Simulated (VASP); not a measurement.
# K2InSbCl6 (Fm-3m) in VASP: single point with PBEsol

Aim: the single point of K2InSbCl6 with PBEsol.

All numbers are computed with VASP 6.6.1; they aren't measurements. Logs are shortened: lines on timing, memory, paths and dates and some standing lists are left out, and cuts for length are marked.

## 1. The structure

Symmetry: Fm-3m, No. 225, cubic system. Conventional cell: a = 11.216 Å, b = 11.216 Å, c = 11.216 Å, α = 90.00°, β = 90.00°, γ = 90.00°. K (site symmetry -43m) has 12 Cl at 3.97 Å as nearest neighbours. Around In (site symmetry m-3m) lie 6 Cl at 2.94 Å. Around Sb (site symmetry m-3m) lie 6 Cl at 2.67 Å. Around Cl (site symmetry 4mm) lie 1 Sb at 2.67 Å and 1 In at 2.94 Å.

The cell comes from a database or a generator and needn't be the stable form of this composition.

## 2. Single point, PBEsol

INCAR

```
ALGO = Normal
EDIFF = 1E-6
ENCUT = 520
GGA = PS
ISIF = 2
ISMEAR = 0
LASPH = True
LCHARG = True
LELF = True
LREAL = False
LVHAR = True
LWAVE = False
NBANDS = 50
NELM = 100
PREC = Accurate
SIGMA = 0.01
```

KPOINTS

```
k-points
0
Gamma
  3 3 3
```

POSCAR

```
K2InSbCl6
1.0
    0.0000000000      5.6081700000      5.6081700000
    5.6081700000      0.0000000000      5.6081700000
    5.6081700000      5.6081700000      0.0000000000
K In Sb Cl
2 1 1 6
Direct
    0.7500000000      0.7500000000      0.7500000000
    0.2500000000      0.2500000000      0.2500000000
    0.5000000000      0.5000000000      0.5000000000
    0.0000000000      0.0000000000      0.0000000000
    0.7622700000      0.2377300000      0.2377300000
    0.2377300000      0.2377300000      0.7622700000
    0.2377300000      0.7622700000      0.7622700000
    0.2377300000      0.7622700000      0.2377300000
    0.7622700000      0.2377300000      0.7622700000
    0.7622700000      0.7622700000      0.2377300000
```

Potentials or basis: VASP PAW PBE potentials, release 64 (K_sv, In_d, Sb, Cl).

The run is started by

```
cat potpaw_PBE.64/K_sv/POTCAR potpaw_PBE.64/In_d/POTCAR potpaw_PBE.64/Sb/POTCAR potpaw_PBE.64/Cl/POTCAR > POTCAR
mpirun -np 1 vasp_std > vasp.out
```

OUTCAR:

```text
EDIFF = 1E-6
   ENCUT = 520
   GGA = PS
   ISIF = 2
   ISMEAR = 0
   LASPH = True
   LREAL = False
   NELM = 100
   PREC = Accurate

 ion  position               nearest neighbor table
   1  0.750  0.750  0.750-
   2  0.250  0.250  0.250-
   3  0.500  0.500  0.500-   5 2.94   6 2.94   7 2.94   8 2.94   9 2.94  10 2.94
   4  0.000  0.000  0.000-   5 2.67   6 2.67   7 2.67   8 2.67   9 2.67  10 2.67
   5  0.762  0.238  0.238-   4 2.67   3 2.94
   6  0.238  0.238  0.762-   4 2.67   3 2.94
   7  0.238  0.762  0.762-   4 2.67   3 2.94
   8  0.238  0.762  0.238-   4 2.67   3 2.94
   9  0.762  0.238  0.762-   4 2.67   3 2.94
  10  0.762  0.762  0.238-   4 2.67   3 2.94

  LATTYP: Found a face centered cubic cell.
 ALAT       =    11.2163400000

  Lattice vectors:

 A1 = (   0.0000000000,   5.6081700000,   5.6081700000)
 A2 = (   5.6081700000,   0.0000000000,   5.6081700000)
 A3 = (   5.6081700000,   5.6081700000,   0.0000000000)

Analysis of symmetry for initial positions (statically):
=====================================================================
 Subroutine PRICEL returns:
 Original cell was already a primitive cell.

 Routine SETGRP: Setting up the symmetry group for a
 face centered cubic supercell.

 Subroutine GETGRP returns: Found 48 space group operations
 (whereof 48 operations were pure point group operations)
 out of a pool of 48 trial point group operations.

The static configuration has the point symmetry O_h .

Analysis of symmetry for dynamics (positions and initial velocities):
=====================================================================
 Subroutine PRICEL returns:
 Original cell was already a primitive cell.

 Routine SETGRP: Setting up the symmetry group for a
 face centered cubic supercell.

 Subroutine GETGRP returns: Found 48 space group operations
 (whereof 48 operations were pure point group operations)
 out of a pool of 48 trial point group operations.

The dynamic configuration has the point symmetry O_h .

 Subroutine INISYM returns: Found 48 space group operations
 (whereof 48 operations are pure point group operations),
 and found     1 'primitive' translations

----------------------------------------------------------------------------------------

                                     Primitive cell

  volume of cell :     352.7715

  direct lattice vectors                    reciprocal lattice vectors
     0.000000000  5.608170000  5.608170000    -0.089155643  0.089155643  0.089155643
     5.608170000  0.000000000  5.608170000     0.089155643 -0.089155643  0.089155643
     5.608170000  5.608170000  0.000000000     0.089155643  0.089155643 -0.089155643

  length of vectors
     7.931150074  7.931150074  7.931150074     0.154422103  0.154422103  0.154422103

  position of ions in fractional coordinates (direct lattice)
     0.750000000  0.750000000  0.750000000
     0.250000000  0.250000000  0.250000000
     0.500000000  0.500000000  0.500000000
     0.000000000  0.000000000  0.000000000
     0.762270000  0.237730000  0.237730000
     0.237730000  0.237730000  0.762270000
     0.237730000  0.762270000  0.762270000
     0.237730000  0.762270000  0.237730000
     0.762270000  0.237730000  0.762270000
     0.762270000  0.762270000  0.237730000

  ion indices of the primitive-cell ions
   primitive index   ion index
                 1           1
                 2           2
                 3           3
                 4           4
                 5           5
                 6           6
                 7           7
                 8           8
                 9           9
                10          10

----------------------------------------------------------------------------------------

 KPOINTS: k-points

Automatic generation of k-mesh.
 Grid dimensions read from file:
 generate k-points for:    3    3    3

 Generating k-lattice:

  Cartesian coordinates                     Fractional coordinates (reciprocal lattice)
    -0.029718548  0.029718548  0.029718548     0.333333333  0.000000000  0.000000000
     0.029718548 -0.029718548  0.029718548     0.000000000  0.333333333  0.000000000
     0.029718548  0.029718548 -0.029718548     0.000000000  0.000000000  0.333333333

  Length of vectors
     0.051474034  0.051474034  0.051474034

  Shift w.r.t. Gamma in fractional coordinates (k-lattice)
     0.000000000  0.000000000  0.000000000

 Subroutine IBZKPT returns following result:
 ===========================================

 Found      4 irreducible k-points:

 Following reciprocal coordinates:
            Coordinates               Weight
  0.000000  0.000000  0.000000      1.000000
  0.333333  0.000000  0.000000      8.000000
  0.333333  0.333333  0.000000      6.000000
 -0.333333  0.333333  0.000000     12.000000
   k-points           NKPTS =      4   k-points in BZ     NKDIM =      4   number of bands    NBANDS=     50
   number of dos      NEDOS =    301   number of ions     NIONS =     10
   total plane-waves  NPLWV = 216000
   dimension x,y,z NGX =    60 NGY =   60 NGZ =   60
   dimension x,y,z NGXF=   120 NGYF=  120 NGZF=  120
   ions per type =               2   1   1   6
   NGX,Y,Z   is equivalent  to a cutoff of  12.58, 12.58, 12.58 a.u.
   NGXF,Y,Z  is equivalent  to a cutoff of  25.15, 25.15, 25.15 a.u.
 SYSTEM =  unknown system
   PREC   = accura    normal or accurate (medium, high low for compatibility)
   ISTART =      0    job   : 0-new  1-cont  2-samecut
   ICHARG =      2    charge: 1-file 2-atom 10-const
   ISPIN  =      1    spin polarized calculation?
   LNONCOLLINEAR =      F non collinear calculations
   LSORBIT =      F    spin-orbit coupling
   LASPH  =      T    aspherical Exc in radial PAW
   ENCUT  =  520.0 eV  38.22 Ry    6.18 a.u.  14.75 14.75 14.75*2*pi/ulx,y,z
   NELM   =    100;   NELMIN=  2; NELMDL= -5     # of ELM steps
   EDIFF  = 0.1E-05   stopping-criterion for ELM
   LREAL  =      F    real-space projection
   EDIFFG = 0.1E-04   stopping-criterion for IOM
   NSW    =      0    number of steps for IOM
   IBRION =     -1    ionic relax: 0-MD 1-quasi-New 2-CG
   NFREE  =      0    steps in history (QN), initial steepest desc. (CG)
   ISIF   =      2    stress and relaxation
   ISYM   =      2    0-nonsym 1-usesym 2-fastsym
   POTIM  = 0.5000    time-step for ionic-motion
   TEBEG  =    0.0;   TEEND  =   0.0 temperature during run
   PSTRESS=    0.0 pullay stress
   NELECT =      78.0000    total number of electrons
   NUPDOWN=      -1.0000    fix difference up-down
   EMIN   =  10.00;   EMAX   =-10.00  energy-range for DOS
   EFERMI =   0.00;   METHOD = LEGACY
   ISMEAR =     0;   SIGMA  =   0.01  broadening in eV -4-tet -1-fermi 0-gaus
   EFERMI_NEDOS =   21; number of points for ismear=-14 and -15
   IALGO  =     38    algorithm
   IMIX   =      4    mixing-type and parameters
     AMIX     =   0.40;   BMIX     =  1.00
     AMIX_MAG =   1.60;   BMIX_MAG =  1.00
  volume/ion in A,a.u.               =      35.28       238.06
  Fermi-wavevector in a.u.,A,eV,Ry     =   0.989939  1.870714 13.333433  0.979980
  Thomas-Fermi vector in A             =   2.121574
   LORBIT       =      0    0 simple, 1 ext, 2 COOP (PROOUT), +10 PAW based schemes
   GGA     = PS    functional components
   LHFCALC =     F    Hartree Fock is set to
   AEXX    =    0.0000 exact exchange contribution
   IVDW    =     0    specifies the selected vdW correction
   LEPSILON=     F    determine dielectric tensor
   LRPA    =     F    only Hartree local field effects (RPA)
 non-spin polarized calculation
 Gauss-broadening in eV      SIGMA  =   0.01
  energy-cutoff  :      520.00
  volume of cell :      352.77
 maximum number of plane-waves:      9511
   NGX = 29   NGY = 29   NGZ = 29

 number of electron      78.0000003 magnetization

 Free energy of the ion-electron system (eV)
  ---------------------------------------------------
  ext. energy  EPLUGINS =         0.00000000
  ---------------------------------------------------
  free energy    TOTEN  =       -34.12182310 eV

  energy without entropy =      -34.12182310  energy(sigma->0) =      -34.12182310

 E-fermi :   2.1411     XC(G=0):  -7.3756

 val. band max:        2.0280529603   @ k =   0.0000   0.0000   0.0000
 cond. band min:       2.6488721244   @ k =   0.0000   0.0000   0.0000
 fundamental gap:      0.6208191641
 Fermi energy:         2.1410766228

 k-point     1 :       0.0000    0.0000    0.0000
  band No.  band energies     occupation
      1     -29.5387      2.00000
      2     -29.5385      2.00000
      3     -14.2500      2.00000
      4     -13.7280      2.00000
      5     -13.7280      2.00000
      6     -13.7280      2.00000
[... 42 lines left out ...]
     49       6.6001      0.00000
     50       6.6333      0.00000

 k-point     2 :       0.3333    0.0000    0.0000
  band No.  band energies     occupation
      1     -29.5387      2.00000
      2     -29.5386      2.00000
      3     -14.2053      2.00000
      4     -13.7980      2.00000
      5     -13.7586      2.00000
      6     -13.7586      2.00000
[... 42 lines left out ...]
     49       6.4711      0.00000
     50       6.9082      0.00000

 k-point     3 :       0.3333    0.3333    0.0000
  band No.  band energies     occupation
      1     -29.5387      2.00000
      2     -29.5386      2.00000
      3     -14.2114      2.00000
      4     -13.7756      2.00000
      5     -13.7370      2.00000
      6     -13.7370      2.00000
[... 42 lines left out ...]
     49       6.6121      0.00000
     50       6.9763      0.00000

 k-point     4 :      -0.3333    0.3333    0.0000
  band No.  band energies     occupation
      1     -29.5386      2.00000
      2     -29.5386      2.00000
      3     -14.1939      2.00000
      4     -13.7994      2.00000
      5     -13.7620      2.00000
      6     -13.7356      2.00000
[... 42 lines left out ...]
     49       6.7488      0.00000
     50       6.7809      0.00000

------------------------ aborting loop because EDIFF is reached ----------------------------------------

  FORCE on cell =-STRESS in cart. coord.  units (eV):
  Direction    XX          YY          ZZ          XY          YZ          ZX
  --------------------------------------------------------------------------------------
  -------------------------------------------------------------------------------------
  Total       -2.4329667     -2.4329667     -2.4329667      0.0000000      0.0000000     -0.0000000
  in kB      -11.0497701    -11.0497701    -11.0497701      0.0000000      0.0000000     -0.0000000
  external PRESSURE =     -11.0497701 kB  Pullay stress =       0.0000000 kB

 VOLUME and BASIS-vectors are now :
 -----------------------------------------------------------------------------
  energy-cutoff  :      520.00
  volume of cell :      352.77
      direct lattice vectors                 reciprocal lattice vectors
     0.000000000  5.608170000  5.608170000    -0.089155643  0.089155643  0.089155643
     5.608170000  0.000000000  5.608170000     0.089155643 -0.089155643  0.089155643
     5.608170000  5.608170000  0.000000000     0.089155643  0.089155643 -0.089155643

 POSITION                                       TOTAL-FORCE (eV/Angst)
 -----------------------------------------------------------------------------------
      8.41226      8.41226      8.41226         0.000000      0.000000      0.000000
      2.80409      2.80409      2.80409         0.000000     -0.000000     -0.000000
      5.60817      5.60817      5.60817         0.000000      0.000000      0.000000
      0.00000      0.00000      0.00000         0.000000      0.000000      0.000000
      2.66646      5.60817      5.60817        -0.070495      0.000000      0.000000
      5.60817      5.60817      2.66646         0.000000      0.000000     -0.070495
      8.54988      5.60817      5.60817         0.070495      0.000000      0.000000
      5.60817      2.66646      5.60817         0.000000     -0.070495      0.000000
      5.60817      8.54988      5.60817         0.000000      0.070495      0.000000
      5.60817      5.60817      8.54988         0.000000      0.000000      0.070495
 -----------------------------------------------------------------------------------
    total drift:                                0.000000      0.000000      0.000000

  FREE ENERGIE OF THE ION-ELECTRON SYSTEM (eV)
  ---------------------------------------------------
  free  energy   TOTEN  =       -34.1218230991 eV

  energy  without entropy=      -34.1218230991  energy(sigma->0) =      -34.12182310
```

Run time: 94 s. Hardware: 1 thread of Intel Xeon Platinum 8488C (Sapphire Rapids), shared host; peak memory 0.52 GiB.

Results:

```yaml
Free_energy: -34.1218 eV
Pressure: -1.1 GPa
Largest_force: 0.070 eV/Å
Band_gap_on_the_k_mesh: 0.62 eV, direct
```

Forces in eV/Å, atoms in the order of the input:
```
K    0.000  0.000  0.000
K    0.000  0.000  0.000
In   0.000  0.000  0.000
Sb   0.000  0.000  0.000
Cl  -0.070  0.000  0.000
Cl   0.000  0.000 -0.070
Cl   0.070  0.000  0.000
Cl   0.000 -0.070  0.000
Cl   0.000  0.070  0.000
Cl   0.000  0.000  0.070
```

Levels at points of the mesh, in eV from the valence-band top:
```
           k point  band 36  band 37  band 38  band 39  band 40  band 41  band 42  band 43
(0.00, 0.00, 0.00)    -3.16    -3.16    -3.16     0.00     0.62     0.62     0.62     1.70
```

Caveat: the PAW data sets were made with another functional, which shifts forces and pressure a little; spin-orbit coupling is left out, which moves the levels of the heavy elements; an odd mesh through Γ misses points on the zone boundary, where band edges often lie.
